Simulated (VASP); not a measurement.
# Si (Imma) in VASP: a series of runs, part 2 of 2

VASP 6.6.1. Earlier steps stand in the parts before.

## 3. Single point, LDA

INCAR reads:

```
PREC     = Accurate       # precision mode
ENCUT    = 520            # plane-wave cutoff, eV
EDIFF    = 1E-6           # SCF threshold, eV
ISMEAR   = 0              # smearing method
SIGMA    = 0.05           # smearing width, eV
LREAL    = F              # projectors in reciprocal space
LASPH    = T              # aspherical terms in the spheres
NELM     = 100            # most SCF steps
ALGO     = Normal         # electronic algorithm
ISIF     = 2              # what is computed and relaxed
LWAVE    = F              # write WAVECAR
LCHARG   = T              # write CHGCAR
GGA      = CA             # functional
LELF     = T              # ELF
LVHAR    = T            
NBANDS   = 11             # bands
```

KPOINTS reads:

```
regular mesh
0
Gamma
  12 12 12
```

POSCAR reads:

```
Si
1.0
    0.0000000000      2.7009735863      2.7009735863
    2.7009735863      0.0000000000      2.7009735863
    2.7009735863      2.7009735863      0.0000000000
Si
2
Direct
    0.5022214212      0.4977785788      0.4977785788
    0.7477785788      0.7522214212      0.7522214212
```

Potentials or basis: VASP PAW LDA potentials, release 64 (Si).

Started as:

```console
$ cat potpaw_LDA.64/Si/POTCAR > POTCAR
$ mpirun -np 1 vasp_std > vasp.out
```

OUTCAR:

```text
PREC = Accurate
   ENCUT = 520
   EDIFF = 1E-6
   ISMEAR = 0
   LREAL = F
   LASPH = T
   NELM = 100
   ISIF = 2
   GGA = CA

 ion  position               nearest neighbor table
   1  0.502  0.498  0.498-   2 2.33   2 2.33   2 2.35   2 2.35
   2  0.748  0.752  0.752-   1 2.33   1 2.33   1 2.35   1 2.35

  LATTYP: Found a face centered cubic cell.
 ALAT       =     5.4019471726

  Lattice vectors:

 A1 = (   0.0000000000,   2.7009735863,   2.7009735863)
[... 524 lines left out ...]
------------------------ aborting loop because EDIFF is reached ----------------------------------------

  FORCE on cell =-STRESS in cart. coord.  units (eV):
  Direction    XX          YY          ZZ          XY          YZ          ZX
  --------------------------------------------------------------------------------------
  -------------------------------------------------------------------------------------
  Total        0.0103729      0.0201197      0.0201197      0.0000000     -0.2396178      0.0000000
  in kB        0.4217142      0.8179767      0.8179767      0.0000000     -9.7417864      0.0000000
  external PRESSURE =       0.6858892 kB  Pullay stress =       0.0000000 kB

 VOLUME and BASIS-vectors are now :
 -----------------------------------------------------------------------------
  energy-cutoff  :      520.00
  volume of cell :       39.41
      direct lattice vectors                 reciprocal lattice vectors
     0.000000000  2.700973586  2.700973586    -0.185118434  0.185118434  0.185118434
     2.700973586  0.000000000  2.700973586     0.185118434 -0.185118434  0.185118434
     2.700973586  2.700973586  0.000000000     0.185118434  0.185118434 -0.185118434

 POSITION                                       TOTAL-FORCE (eV/Angst)
 -----------------------------------------------------------------------------------
      2.68897      2.70097      2.70097         0.325945     -0.000000     -0.000000
      4.06346      4.05146      4.05146        -0.325945      0.000000      0.000000
 -----------------------------------------------------------------------------------
    total drift:                               -0.000000     -0.000000     -0.000000

  FREE ENERGIE OF THE ION-ELECTRON SYSTEM (eV)
  ---------------------------------------------------
  free  energy   TOTEN  =       -11.9158321657 eV

  energy  without entropy=      -11.9158321633  energy(sigma->0) =      -11.91583216
```

Run time: 1.8 min. Hardware: 1 thread of Intel Xeon Platinum 8259CL at 2.50GHz (Skylake/Cascade Lake), shared host; peak memory 0.2 GiB.

What came out:

```yaml
Free_energy: -11.9158 eV
Pressure: 0.1 GPa
Largest_force: 0.326 eV/Å
Band_gap_on_the_k_mesh: 0.32 eV, indirect (least direct gap 2.35 eV)
```

Forces on the atoms (eV/Å):
```
Si   0.326  0.000  0.000
Si  -0.326  0.000  0.000
```

A k mesh can miss the band edges.

## 4. Single point, LDA

INCAR reads:

```
PREC = Accurate
ENCUT = 520
EDIFF = 1E-7
ISMEAR = 0
SIGMA = 0.05
LREAL = F
LASPH = T
NELM = 80
ALGO = Normal
ISIF = 2
LWAVE = F
LCHARG = F
GGA = CA
NBANDS = 11
```

KPOINTS is that of step 3.

POSCAR reads:

```
Si
1.0
    0.0000000000      2.7009735863      2.7009735863
    2.7009735863      0.0000000000      2.7009735863
    2.7009735863      2.7009735863      0.0000000000
Si
2
Direct
    0.5111071060      0.4888928940      0.4888928940
    0.7388928940      0.7611071060      0.7611071060
```

Potentials or basis: VASP PAW LDA potentials, release 64 (Si).

Started as:

```console
$ cat potpaw_LDA.64/Si/POTCAR > POTCAR
$ mpirun -np 1 vasp_std > vasp.out
```

OUTCAR:

```text
PREC = Accurate
   ENCUT = 520
   EDIFF = 1E-7
   ISMEAR = 0
   LREAL = F
   LASPH = T
   NELM = 80
   ISIF = 2
   GGA = CA

 ion  position               nearest neighbor table
   1  0.511  0.489  0.489-   2 2.27   2 2.27   2 2.41   2 2.41
   2  0.739  0.761  0.761-   1 2.27   1 2.27   1 2.41   1 2.41

  LATTYP: Found a face centered cubic cell.
 ALAT       =     5.4019471726

  Lattice vectors:

 A1 = (   0.0000000000,   2.7009735863,   2.7009735863)
 A2 = (   2.7009735863,   0.0000000000,   2.7009735863)
 A3 = (   2.7009735863,   2.7009735863,   0.0000000000)

Analysis of symmetry for initial positions (statically):
=====================================================================
 Subroutine PRICEL returns:
 Original cell was already a primitive cell.

 Routine SETGRP: Setting up the symmetry group for a
 face centered cubic supercell.

 Subroutine GETGRP returns: Found  8 space group operations
 (whereof  4 operations were pure point group operations)
 out of a pool of 48 trial point group operations.

The static configuration has the point symmetry C_2v.
 The point group associated with its full space group is D_2h.

Analysis of symmetry for dynamics (positions and initial velocities):
[... 174 lines left out ...]
      6       8.4080      0.00000
      7       8.7951      0.00000
      8       9.3020      0.00000
      9      13.6348      0.00000
     10      13.6425      0.00000
     11      13.7349      0.00000
[... 309 lines left out ...]
 k-point    24 :       0.3333    0.0833    0.0000
  band No.  band energies     occupation
      1      -4.9164      2.00000
      2       1.2159      2.00000
      3       4.2252      2.00000
      4       4.8026      2.00000
      5       8.0570      0.00000
      6       9.1412      0.00000
      7       9.8674      0.00000
      8      11.8427      0.00000
      9      14.4832      0.00000
     10      14.8329      0.00000
     11      15.1905      0.00000

 [... further k-points ...]

------------------------ aborting loop because EDIFF is reached ----------------------------------------

  FORCE on cell =-STRESS in cart. coord.  units (eV):
  Direction    XX          YY          ZZ          XY          YZ          ZX
  --------------------------------------------------------------------------------------
  -------------------------------------------------------------------------------------
  Total       -0.0395143      0.2190545      0.2190545      0.0000000     -1.2399118      0.0000000
  in kB       -1.6064752      8.9057745      8.9057745      0.0000000    -50.4092670      0.0000000
  external PRESSURE =       5.4016912 kB  Pullay stress =       0.0000000 kB

 VOLUME and BASIS-vectors are now :
 -----------------------------------------------------------------------------
  energy-cutoff  :      520.00
  volume of cell :       39.41
      direct lattice vectors                 reciprocal lattice vectors
     0.000000000  2.700973586  2.700973586    -0.185118434  0.185118434  0.185118434
     2.700973586  0.000000000  2.700973586     0.185118434 -0.185118434  0.185118434
     2.700973586  2.700973586  0.000000000     0.185118434  0.185118434 -0.185118434

 POSITION                                       TOTAL-FORCE (eV/Angst)
 -----------------------------------------------------------------------------------
      2.64097      2.70097      2.70097         1.574094      0.000000      0.000000
      4.11146      4.05146      4.05146        -1.574094      0.000000      0.000000
 -----------------------------------------------------------------------------------
    total drift:                                0.000000      0.000000      0.000000

  FREE ENERGIE OF THE ION-ELECTRON SYSTEM (eV)
  ---------------------------------------------------
  free  energy   TOTEN  =       -11.8232664572 eV

  energy  without entropy=      -11.8230932420  energy(sigma->0) =      -11.82317985
```

Wall time 2.2 min (1 thread of Intel Xeon Platinum 8259CL at 2.50GHz (Skylake/Cascade Lake), shared host); peak memory 0.2 GiB.

What came out:

```yaml
Free_energy: -11.8233 eV
Pressure: 0.5 GPa
Largest_force: 1.574 eV/Å
Band_gap_on_the_k_mesh: zero (band 4 reaches 6.51 eV, above the bottom of band 5 at 6.22 eV)
```

Forces in eV/Å, atoms in the order of the input:
```
Si   1.574  0.000  0.000
Si  -1.574  0.000  0.000
```

Stress tensor (GPa, compression positive):
```
-0.16  0.00  0.00
 0.00  0.89 -5.04
 0.00 -5.04  0.89
```

Caveat: forces of over 1 eV/Å act on the atoms, so gaps and moduli don't describe the material at rest.
